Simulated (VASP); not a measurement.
# Lattice of Nb across functionals and dispersion corrections, part 3 of 3

Aim: relax Nb at several levels and hold each cell against experiment. LASPH is on for some levels and off for others; the table marks which. The start is a cell from a database of measured crystal structures.

VASP 6.6.1, plane waves and PAW; the level of theory is named at each step.

Still holding for the runs below: This run has no spin polarisation. Its electron count is odd, so without a moment it is a metal by construction. The k-mesh is coarse for a metal.

So far, final volume (Å³): step 2 (relaxation, level LDA) 17.1; step 5 (relaxation, level r2SCAN) 18.0; step 6 (relaxation, level PBE + D3(BJ), PBE with D3(BJ)) 17.4; step 7 (relaxation, level r2SCAN + rVV10, r2SCAN with rVV10) 17.8; step 8 (relaxation, level PBEsol + D3(BJ), PBEsol with D3(BJ)) 16.8.

## Step 9: Relaxation with RPBE

This step: RPBE; plane waves and PAW (Nb_sv) (VASP 6.6.1).

RPBE by itself binds more weakly than PBE and expands cells.

The input, INCAR:

```
SYSTEM = Nb
PREC = Accurate
ENCUT = 520
EDIFF = 1E-06
NELM = 100
ISMEAR = -1
SIGMA = 0.05
LREAL = .FALSE.
ALGO = Normal
GGA = RP
NBANDS = 12
LORBIT = 11
LWAVE = .FALSE.
LCHARG = .FALSE.
KPAR = 2
IBRION = 2
NSW = 60
ISIF = 3
EDIFFG = -0.01
```

The input, POSCAR:

```
Nb
1.0
   -1.6506050000      1.6506050000      1.6506050000
    1.6506050000     -1.6506050000      1.6506050000
    1.6506050000      1.6506050000     -1.6506050000
Nb
1
Direct
    0.0000000000      0.0000000000      0.0000000000
```

The input, KPOINTS:

```
Automatic mesh
0
Gamma
9 9 9
0 0 0
```

Potentials, in the order of the species: Nb_sv (PBE family, release 64).

The run is started by

```
mpirun -np 2 vasp_std
```

What it wrote:

```text
[... set-up lines as in an earlier step ...]
 entering main loop
       N       E                     dE             d eps       ncg     rms          rms(c)
DAV:   1     0.119806428762E+03    0.11981E+03   -0.73306E+03   840   0.109E+03
DAV:   2    -0.503672171596E+01   -0.12484E+03   -0.12023E+03   904   0.389E+02
DAV:   3    -0.976457052789E+01   -0.47278E+01   -0.44471E+01  1192   0.667E+01
DAV:   4    -0.100893849602E+02   -0.32481E+00   -0.32298E+00  1236   0.159E+01
[...]
DAV:  10    -0.970919845735E+01   -0.24318E-04   -0.29499E-05   984   0.769E-02    0.168E-02
DAV:  11    -0.970919044297E+01    0.80144E-05   -0.62496E-06  1088   0.433E-02    0.313E-03
DAV:  12    -0.970919023184E+01    0.21113E-06   -0.15892E-07   612   0.451E-03
   1 F= -.97091902E+01 E0= -.97032354E+01  d E =-.970919E+01
[...]
N       E                     dE             d eps       ncg     rms          rms(c)
DAV:   1    -0.102003828455E+02   -0.49119E+00   -0.13783E+01  1092   0.529E+01    0.530E+00
[...]
DAV:   9    -0.970044435824E+01   -0.90006E-06   -0.84714E-07   656   0.117E-02
   2 F= -.97004444E+01 E0= -.96944662E+01  d E =0.874587E-02
 trial-energy change:    0.008746  1 .order    0.008321   -0.024779    0.041422
 step:   0.3654(harm=  0.3743)  dis= 0.00000  next Energy=    -9.713696 (dE=-0.451E-02)
[...]
N       E                     dE             d eps       ncg     rms          rms(c)
DAV:   1    -0.990850021704E+01   -0.20806E+00   -0.54641E+00  1128   0.334E+01    0.347E+00
DAV:   2    -0.972976467276E+01    0.17874E+00   -0.41308E-01  1196   0.844E+00    0.109E+00
DAV:   3    -0.970619293866E+01    0.23572E-01   -0.15504E-01  1480   0.399E+00    0.639E-01
DAV:   4    -0.971004660923E+01   -0.38537E-02   -0.40367E-03  1160   0.685E-01    0.296E-01
DAV:   5    -0.971372879724E+01   -0.36822E-02   -0.10758E-02  1372   0.700E-01    0.147E-01
DAV:   6    -0.971361569527E+01    0.11310E-03   -0.35472E-04   996   0.225E-01    0.161E-02
DAV:   7    -0.971361724496E+01   -0.15497E-05   -0.92186E-05  1360   0.640E-02    0.114E-02
DAV:   8    -0.971361693804E+01    0.30692E-06   -0.67795E-07   760   0.101E-02
   3 F= -.97136169E+01 E0= -.97075501E+01  d E =-.442671E-02
[...]
reached required accuracy - stopping structural energy minimisation
```

Run time: 12 s. Hardware: 2 MPI ranks of AMD EPYC 7R43, shared host; peak memory 0.21 GiB.

From OUTCAR (step 9):

```text
  Total       -0.0065196     -0.0065196     -0.0065196     -0.0000000     -0.0000000     -0.0000000
  in kB       -0.5681605     -0.5681605     -0.5681605     -0.0000000     -0.0000000     -0.0000000
  external PRESSURE =      -0.5681605 kB  Pullay stress =       0.0000000 kB

 POSITION                                       TOTAL-FORCE (eV/Angst)
 -----------------------------------------------------------------------------------
      0.00000      0.00000      0.00000        -0.000000      0.000000     -0.000000
 -----------------------------------------------------------------------------------
    total drift:                               -0.000000      0.000000      0.000000

  FREE ENERGIE OF THE ION-ELECTRON SYSTEM (eV)
  ---------------------------------------------------
  free  energy   TOTEN  =        -9.7136169380 eV

  energy  without entropy=       -9.7014832555  energy(sigma->0) =       -9.70755010

[... 2 parts as in an earlier step ...]

[... 2 further parts left out ...]
[key lines of the parts left out:]
E-fermi :  10.9781
```

It ends at 18.38 Å³/atom, +2.2 % from the start, with -0.06 GPa left. The conventional cell has a = 3.325 Å.

## Step 10: The cells as a table

This step: relaxed cells at several levels; plane waves and PAW (VASP 6.6.1).

This step runs nothing: it gathers the runs above.

Lengths are those of the conventional cell; cost is the wall time of each run, as given at its step, times its ranks, without the set-up around it; LASPH differs between rows, which moves results and costs too. Results by level, by row:

| level | volume (Å³/atom) | change from the start (%) | a (Å) | cost (core minutes) | LASPH |
| --- | --- | --- | --- | --- | --- |
| LDA | 17.12 | -4.8 | 3.247 | 0.467 | off |
| PBEsol | 17.45 | -3 | 3.268 | 0.5 | off |
| PBE | 18.07 | 0.5 | 3.306 | 0.387 | off |
| r2SCAN | 17.96 | -0.1 | 3.3 | 1.83 | on |
| PBE + D3(BJ) | 17.36 | -3.5 | 3.262 | 0.54 | off |
| r2SCAN + rVV10 | 17.84 | -0.8 | 3.292 | 3.43 | on |
| PBEsol + D3(BJ) | 16.79 | -6.6 | 3.227 | 0.553 | off |
| RPBE | 18.38 | 2.2 | 3.325 | 0.413 | off |

## Step 11: Outcome

| Quantity | Value |
| --- | --- |
| volume, LDA | 17.12 Å³/atom |
| volume, PBEsol | 17.45 Å³/atom |
| volume, PBE | 18.07 Å³/atom |
| volume, r2SCAN | 17.96 Å³/atom |
| volume, PBE + D3(BJ) | 17.36 Å³/atom |
| volume, r2SCAN + rVV10 | 17.84 Å³/atom |
| volume, PBEsol + D3(BJ) | 16.79 Å³/atom |
| volume, RPBE | 18.38 Å³/atom |

In words: For Nb the levels give volumes between 16.79 Å³/atom (PBEsol + D3(BJ)) and 18.38 Å³/atom (RPBE), a spread of 9.5 %, while the cost of the finished runs spans a factor of 8.9. Within 1 % of experiment on every length: PBE, r2SCAN, r2SCAN + rVV10 and RPBE. The nearest, PBE, is among the cheap ones. Thermal and zero-point expansion, often some tenths of a per cent in length, bear on this order: with the measured lengths lowered by an assumed 0.4 % the nearest becomes r2SCAN + rVV10. The costs hold the number of ionic steps as well as the price of the functional. The closing table has room for seven levels; RPBE stands in the table of levels alone. Adding D3(BJ) to PBE changes the volume by -3.9 % (a by -1.3 %). Adding rVV10 to r2SCAN changes the volume by -0.7 % (a by -0.2 %). Adding D3(BJ) to PBEsol changes the volume by -3.8 % (a by -1.3 %). Pairwise corrections of the D and TS kind ignore the screening in a metal, so they may overbind here. Within 0.02 Å all end in space group Im-3m; the runs can't lower the symmetry of the start. The k-sampling is coarse for a metal, so the Fermi level, pressures and the shape of the cell carry errors. LASPH is on for some levels and off for others, so differences between them are not the functional's alone. Each is a single relaxation on the plane waves of the start cell, so larger changes of volume carry a basis-set error that was not tested here.

Computed beside measured:

```
              quantity  measured             LDA          PBEsol             PBE          r2SCAN    PBE + D3(BJ)  r2SCAN + rVV10  PBEsol + D3(BJ)
lattice constant a (Å)    3.3058  3.247 (-1.8 %)  3.268 (-1.1 %)  3.306 (+0.0 %)  3.300 (-0.2 %)  3.262 (-1.3 %)  3.292 (-0.4 %)   3.227 (-2.4 %)
```

Measured values from pmc:8509643 (2021).

Verdict: For the lattice constant a, of the levels listed nearest comes PBE (+0.0 %, good agreement) and farthest PBEsol + D3(BJ) (-2.4 %, a clear miss). The grades are ours: good and fair within 0.7 and 1.5 % for the lattice constant a. Zero-point motion and thermal expansion are not in the computed lattice constants.

[Lines on the potential files, build, host, timing and source positions are cut from VASP's logs without a mark.]

[Logs are printed without paths, hosts, clocks, repeated set-up lines and the standing remarks that a program may print on its own settings, such as how far it seeks lower states.]

[Hosts, paths, dates, database ids (printed as entryN), source tags and the programs' standing remarks are cut or masked in the printed files.]

[A measured line is paired with the nearest computed mode of its activity, which favours agreement.]

[In band tables of VASP the shares of atoms and orbitals are scaled to a sum of 1 inside the atoms' spheres.]
